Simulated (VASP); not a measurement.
# Be3N2 (P6_3/mmc) in VASP: single point with PBEsol

Aim: the single point of Be3N2 with PBEsol.

Everything below comes from runs of VASP 6.6.1. Logs are shortened: lines on timing, memory, paths and dates and some standing lists are left out, and cuts for length are marked.

## 1. The cell of the first run

The structure is hexagonal, space group P6_3/mmc (No. 194). Conventional cell: a = 2.837 Å, b = 2.837 Å, c = 9.709 Å, α = 90.00°, β = 90.00°, γ = 120.00°. Be (site symmetry 3m) has 4 N at 1.67 to 1.81 Å and 6 Be at 2.23 to 2.34 Å within 2.4 Å. Be (site symmetry -6m2) has 3 N at 1.64 Å within 2.2 Å. Within 2.5 Å of N (site symmetry -3m) lie 8 Be at 1.81 to 2.43 Å. N (site symmetry -6m2) has 5 Be at 1.64 to 1.67 Å within 2.2 Å.

## 2. Single point, PBEsol

File INCAR:

```
PREC     = Accurate       # precision mode
ENCUT    = 600            # plane-wave cutoff, eV
EDIFF    = 1E-6           # SCF threshold, eV
ISMEAR   = 0              # smearing method
SIGMA    = 0.02           # smearing width, eV
LREAL    = False          # projectors in reciprocal space
LASPH    = True           # aspherical terms in the spheres
NELM     = 120            # most SCF steps
ALGO     = Normal         # electronic algorithm
ISIF     = 2              # what is computed and relaxed
LWAVE    = False          # write WAVECAR
LCHARG   = True           # write CHGCAR
GGA      = PS             # functional
LELF     = True           # ELF
LVHAR    = True         
NBANDS   = 27             # bands
GGA_COMPAT= False
```

File KPOINTS:

```
regular mesh
0
Gamma
  6 6 2
```

File POSCAR:

```
Be3N2
1.0
    2.8368987100     -0.0000000029      0.0000000000
   -1.4184493525      2.4568263522      0.0000000000
    0.0000000000      0.0000000000      9.7085514651
Be N
6 4
Direct
    0.3333333333      0.6666666667      0.0782470976
    0.6666666667      0.3333333333      0.5782470976
    0.6666666667      0.3333333333      0.9217529024
    0.3333333333      0.6666666667      0.4217529024
    0.0000000000      0.0000000000      0.2500000000
    0.0000000000      0.0000000000      0.7500000000
    0.0000000000      0.0000000000      0.0000000000
    0.0000000000      0.0000000000      0.5000000000
    0.3333333333      0.6666666667      0.2500000000
    0.6666666667      0.3333333333      0.7500000000
```

Potentials or basis: VASP PAW PBE potentials, release 64 (Be, N).

Run with:

```sh
$ cat potpaw_PBE.64/Be/POTCAR potpaw_PBE.64/N/POTCAR > POTCAR
$ mpirun -np 1 vasp_std > vasp.out
```

OUTCAR:

```text
PREC = Accurate
   ENCUT = 600
   EDIFF = 1E-6
   ISMEAR = 0
   LREAL = False
   LASPH = True
   NELM = 120
   ISIF = 2
   GGA = PS

 ion  position               nearest neighbor table
   1  0.333  0.667  0.078-   9 1.67   7 1.81   7 1.81   7 1.81   3 2.23   3 2.23   3 2.23   5 2.34
                             5 2.34   5 2.34
   2  0.667  0.333  0.578-  10 1.67   8 1.81   8 1.81   8 1.81   4 2.23   4 2.23   4 2.23   6 2.34
                             6 2.34   6 2.34
   3  0.667  0.333  0.922-  10 1.67   7 1.81   7 1.81   7 1.81   1 2.23   1 2.23   1 2.23   6 2.34
                             6 2.34   6 2.34
   4  0.333  0.667  0.422-   9 1.67   8 1.81   8 1.81   8 1.81   2 2.23   2 2.23   2 2.23   5 2.34
                             5 2.34   5 2.34
   5  0.000  0.000  0.250-   9 1.64   9 1.64   9 1.64   1 2.34   4 2.34   4 2.34   1 2.34   4 2.34
                             1 2.34
   6  0.000  0.000  0.750-  10 1.64  10 1.64  10 1.64   2 2.34   3 2.34   3 2.34   2 2.34   3 2.34
                             2 2.34
   7  0.000  0.000  0.000-   1 1.81   3 1.81   1 1.81   3 1.81   3 1.81   1 1.81
   8  0.000  0.000  0.500-   2 1.81   4 1.81   4 1.81   2 1.81   2 1.81   4 1.81
   9  0.333  0.667  0.250-   5 1.64   5 1.64   5 1.64   1 1.67   4 1.67
  10  0.667  0.333  0.750-   6 1.64   6 1.64   6 1.64   2 1.67   3 1.67

  LATTYP: Found a hexagonal cell.
 ALAT       =     2.8368987100
 C/A-ratio  =     3.4222411364

  Lattice vectors:

 A1 = (   2.8368987100,  -0.0000000029,   0.0000000000)
 A2 = (  -1.4184493525,   2.4568263522,   0.0000000000)
 A3 = (   0.0000000000,   0.0000000000,   9.7085514651)

Analysis of symmetry for initial positions (statically):
=====================================================================
 Subroutine PRICEL returns:
 Original cell was already a primitive cell.

 Routine SETGRP: Setting up the symmetry group for a
 hexagonal supercell.

 Subroutine GETGRP returns: Found 24 space group operations
 (whereof 12 operations were pure point group operations)
 out of a pool of 24 trial point group operations.

The static configuration has the point symmetry D_3d.
 The point group associated with its full space group is D_6h.

Analysis of symmetry for dynamics (positions and initial velocities):
=====================================================================
 Subroutine PRICEL returns:
 Original cell was already a primitive cell.

 Routine SETGRP: Setting up the symmetry group for a
 hexagonal supercell.

 Subroutine GETGRP returns: Found 24 space group operations
 (whereof 12 operations were pure point group operations)
[... 118 lines left out ...]
   PSTRESS=    0.0 pullay stress
   NELECT =      32.0000    total number of electrons
   NUPDOWN=      -1.0000    fix difference up-down
   EMIN   =  10.00;   EMAX   =-10.00  energy-range for DOS
   EFERMI =   0.00;   METHOD = LEGACY
   ISMEAR =     0;   SIGMA  =   0.02  broadening in eV -4-tet -1-fermi 0-gaus
   EFERMI_NEDOS =   21; number of points for ismear=-14 and -15
   IALGO  =     38    algorithm
   IMIX   =      4    mixing-type and parameters
     AMIX     =   0.40;   BMIX     =  1.00
     AMIX_MAG =   1.60;   BMIX_MAG =  1.00
  volume/ion in A,a.u.               =       6.77        45.66
  Fermi-wavevector in a.u.,A,eV,Ry     =   1.275461  2.410272 22.133975  1.626801
  Thomas-Fermi vector in A             =   2.408172
   LORBIT       =      0    0 simple, 1 ext, 2 COOP (PROOUT), +10 PAW based schemes
   GGA     = PS    functional components
   LHFCALC =     F    Hartree Fock is set to
   AEXX    =    0.0000 exact exchange contribution
   IVDW    =     0    specifies the selected vdW correction
   LEPSILON=     F    determine dielectric tensor
   LRPA    =     F    only Hartree local field effects (RPA)
 non-spin polarized calculation
 Gauss-broadening in eV      SIGMA  =   0.02
  energy-cutoff  :      600.00
  volume of cell :       67.67
 maximum number of plane-waves:      2272
 NGX is ok and might be reduce to    24
   NGX = 11   NGY = 11   NGZ = 39

 number of electron      31.9999995 magnetization

 Free energy of the ion-electron system (eV)
  ---------------------------------------------------
  ext. energy  EPLUGINS =         0.00000000
  ---------------------------------------------------
  free energy    TOTEN  =       -69.60863309 eV

  energy without entropy =      -69.60863309  energy(sigma->0) =      -69.60863309

 E-fermi :   6.0159     XC(G=0): -11.5453

 val. band max:        5.9220405636   @ k =   0.0000   0.0000   0.0000
 cond. band min:       9.1523456508   @ k =   0.5000  -0.0000   0.0000
 fundamental gap:      3.2303050872
 Fermi energy:         6.0158575250

 k-point     1 :       0.0000    0.0000    0.0000
  band No.  band energies     occupation
      1     -10.5033      2.00000
      2      -9.9786      2.00000
      3      -9.2429      2.00000
      4      -8.3062      2.00000
      5      -1.7683      2.00000
      6       0.5983      2.00000
[... 409 lines left out ...]
     26      18.8699      0.00000
     27      19.0171      0.00000

------------------------ aborting loop because EDIFF is reached ----------------------------------------

  FORCE on cell =-STRESS in cart. coord.  units (eV):
  Direction    XX          YY          ZZ          XY          YZ          ZX
  --------------------------------------------------------------------------------------
  -------------------------------------------------------------------------------------
  Total        0.2308473      0.2308473      0.1886398     -0.0000000      0.0000000      0.0000000
  in kB        5.4659116      5.4659116      4.4665396     -0.0000000      0.0000000      0.0000000
  external PRESSURE =       5.1327876 kB  Pullay stress =       0.0000000 kB

 VOLUME and BASIS-vectors are now :
 -----------------------------------------------------------------------------
  energy-cutoff  :      600.00
  volume of cell :       67.67
      direct lattice vectors                 reciprocal lattice vectors
     2.836898710 -0.000000003  0.000000000     0.352497605  0.203514587  0.000000000
    -1.418449352  2.456826352  0.000000000     0.000000000  0.407029174  0.000000000
     0.000000000  0.000000000  9.708551465     0.000000000  0.000000000  0.103001978

 POSITION                                       TOTAL-FORCE (eV/Angst)
 -----------------------------------------------------------------------------------
      0.00000      1.63788      0.75967        -0.000000     -0.000000     -0.006597
      1.41845      0.81894      5.61394        -0.000000     -0.000000     -0.006597
      1.41845      0.81894      8.94889        -0.000000      0.000000      0.006597
      0.00000      1.63788      4.09461        -0.000000      0.000000      0.006597
      0.00000      0.00000      2.42714         0.000000      0.000000      0.000000
      0.00000      0.00000      7.28141        -0.000000     -0.000000      0.000000
      0.00000      0.00000      0.00000        -0.000000     -0.000000      0.000000
      0.00000      0.00000      4.85428        -0.000000     -0.000000      0.000000
      0.00000      1.63788      2.42714         0.000000     -0.000000      0.000000
      1.41845      0.81894      7.28141        -0.000000      0.000000      0.000000
 -----------------------------------------------------------------------------------
    total drift:                               -0.000000      0.000000     -0.000000

  FREE ENERGIE OF THE ION-ELECTRON SYSTEM (eV)
  ---------------------------------------------------
  free  energy   TOTEN  =       -69.6086330907 eV

  energy  without entropy=      -69.6086330907  energy(sigma->0) =      -69.60863309
```

OSZICAR:

```text
N       E                     dE             d eps       ncg     rms          rms(c)
DAV:   1     0.111818603816E+03    0.11182E+03   -0.16559E+04   756   0.124E+03
DAV:   2    -0.649347722405E+02   -0.17675E+03   -0.16302E+03  1000   0.288E+02
DAV:   3    -0.753779438157E+02   -0.10443E+02   -0.10340E+02  1064   0.649E+01
DAV:   4    -0.755469815521E+02   -0.16904E+00   -0.16869E+00   968   0.930E+00
DAV:   5    -0.755503277767E+02   -0.33462E-02   -0.33442E-02  1045   0.107E+00    0.134E+01
DAV:   6    -0.697856338159E+02    0.57647E+01   -0.16248E+01   953   0.228E+01    0.491E+00
DAV:   7    -0.696839255961E+02    0.10171E+00   -0.12511E+00  1040   0.672E+00    0.372E+00
DAV:   8    -0.696213058044E+02    0.62620E-01   -0.21429E-01   954   0.310E+00    0.752E-01
DAV:   9    -0.696084644465E+02    0.12841E-01   -0.33212E-02  1024   0.132E+00    0.355E-01
DAV:  10    -0.696085447330E+02   -0.80287E-04   -0.69247E-03   941   0.496E-01    0.153E-01
DAV:  11    -0.696086561417E+02   -0.11141E-03   -0.20789E-04  1040   0.137E-01    0.371E-02
DAV:  12    -0.696086304495E+02    0.25692E-04   -0.95793E-05  1040   0.909E-02    0.105E-02
DAV:  13    -0.696086331931E+02   -0.27435E-05   -0.37578E-05   976   0.363E-02    0.641E-03
DAV:  14    -0.696086330907E+02    0.10240E-06   -0.13203E-06   584   0.100E-02
   1 F= -.69608633E+02 E0= -.69608633E+02  d E =-.870697E-13
```

It took 25 s on 1 thread of Intel Xeon 8481C, shared host; peak memory 0.2 GiB.

What came out:

```yaml
Free_energy: -69.6086 eV
Pressure: 0.5 GPa
Largest_force: 0.007 eV/Å
Band_gap_on_the_k_mesh: 3.23 eV (least direct gap 4.64 eV)
```

Forces on the atoms (eV/Å):
```
Be   0.000  0.000 -0.007
Be   0.000  0.000 -0.007
Be   0.000  0.000  0.007
Be   0.000  0.000  0.007
Be   0.000  0.000  0.000
Be   0.000  0.000  0.000
N    0.000  0.000  0.000
N    0.000  0.000  0.000
N    0.000  0.000  0.000
N    0.000  0.000  0.000
```

Caveat: the k points lie up to 0.43 Å⁻¹ apart; the PAW data sets were made with another functional, which shifts forces and pressure a little.
